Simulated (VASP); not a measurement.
Set up this calculation in VASP 6.6.1, as the native input.

- Task: work function
- Functional: PBE
- Potentials or basis: VASP PAW PBE potentials, release 64 (In_d, Se, Nb_sv)
- Cutoff: 520 eV
- k mesh: 9 × 9 × 1
- Occupations: gaussian, width 0.05 eV
- Spin: no spin polarisation
- Dipole correction: yes
- Further INCAR settings: ALGO = Fast; EDIFF = 1e-07

The structure of NbIn2Se2 lies in POSCAR:

```
NbIn2Se2
1.0
    3.4598176365      0.0000000000      0.0000000000
   -1.7299088182      2.9962899657      0.0000000000
    0.0000000000      0.0000000000     24.3075699500
In Se Nb
2 2 1
Direct
    0.6666666700      0.3333333400      0.3085458569
    0.6666666700      0.3333333400      0.6914541431
    0.6666666700      0.3333333400      0.4314485039
    0.6666666700      0.3333333400      0.5685514961
    0.0000000000      0.0000000000      0.5000000000
```

The cell isn't the ideal one: the (0 0 1) slab of NbInSe2, cut from the database cell, not relaxed.

One way to write it, as run:

INCAR

```
  PREC = Accurate
  ENCUT = 520
  EDIFF = 1E-7
  ISMEAR = 0
  SIGMA = 0.05
  LREAL = F
  LASPH = T
  NELM = 60
  ALGO = Fast
  ISIF = 2
  LWAVE = F
  LCHARG = T
  LDIPOL = T
  IDIPOL = 3
  DIPOL = 0.5 0.5 0.500
  GGA = PE
  LELF = T
  LVHAR = T
  LVACPOTAV = T
```

KPOINTS

```
regular mesh
0
Gamma
  9 9 1
```

Potentials or basis: VASP PAW PBE potentials, release 64 (In_d, Se, Nb_sv).

Command:

```bash
$ cat potpaw_PBE.64/In_d/POTCAR potpaw_PBE.64/Se/POTCAR potpaw_PBE.64/Nb_sv/POTCAR > POTCAR
$ mpirun -np 1 vasp_std > vasp.out
```

Results of the run:

```json
{
 "Largest force": "0.221 eV/Å",
 "Band gap on the k mesh": "none (metal or under the smearing width)",
 "Work function of the upper face": "3.46 eV",
 "Work function of the lower face": "3.46 eV"
}
```

Run time: 11 min on 1 thread of Intel(R) Xeon(R) Platinum 8375C CPU @ 2.90GHz (Ice Lake), on a shared host, peak memory 0.43 GiB.
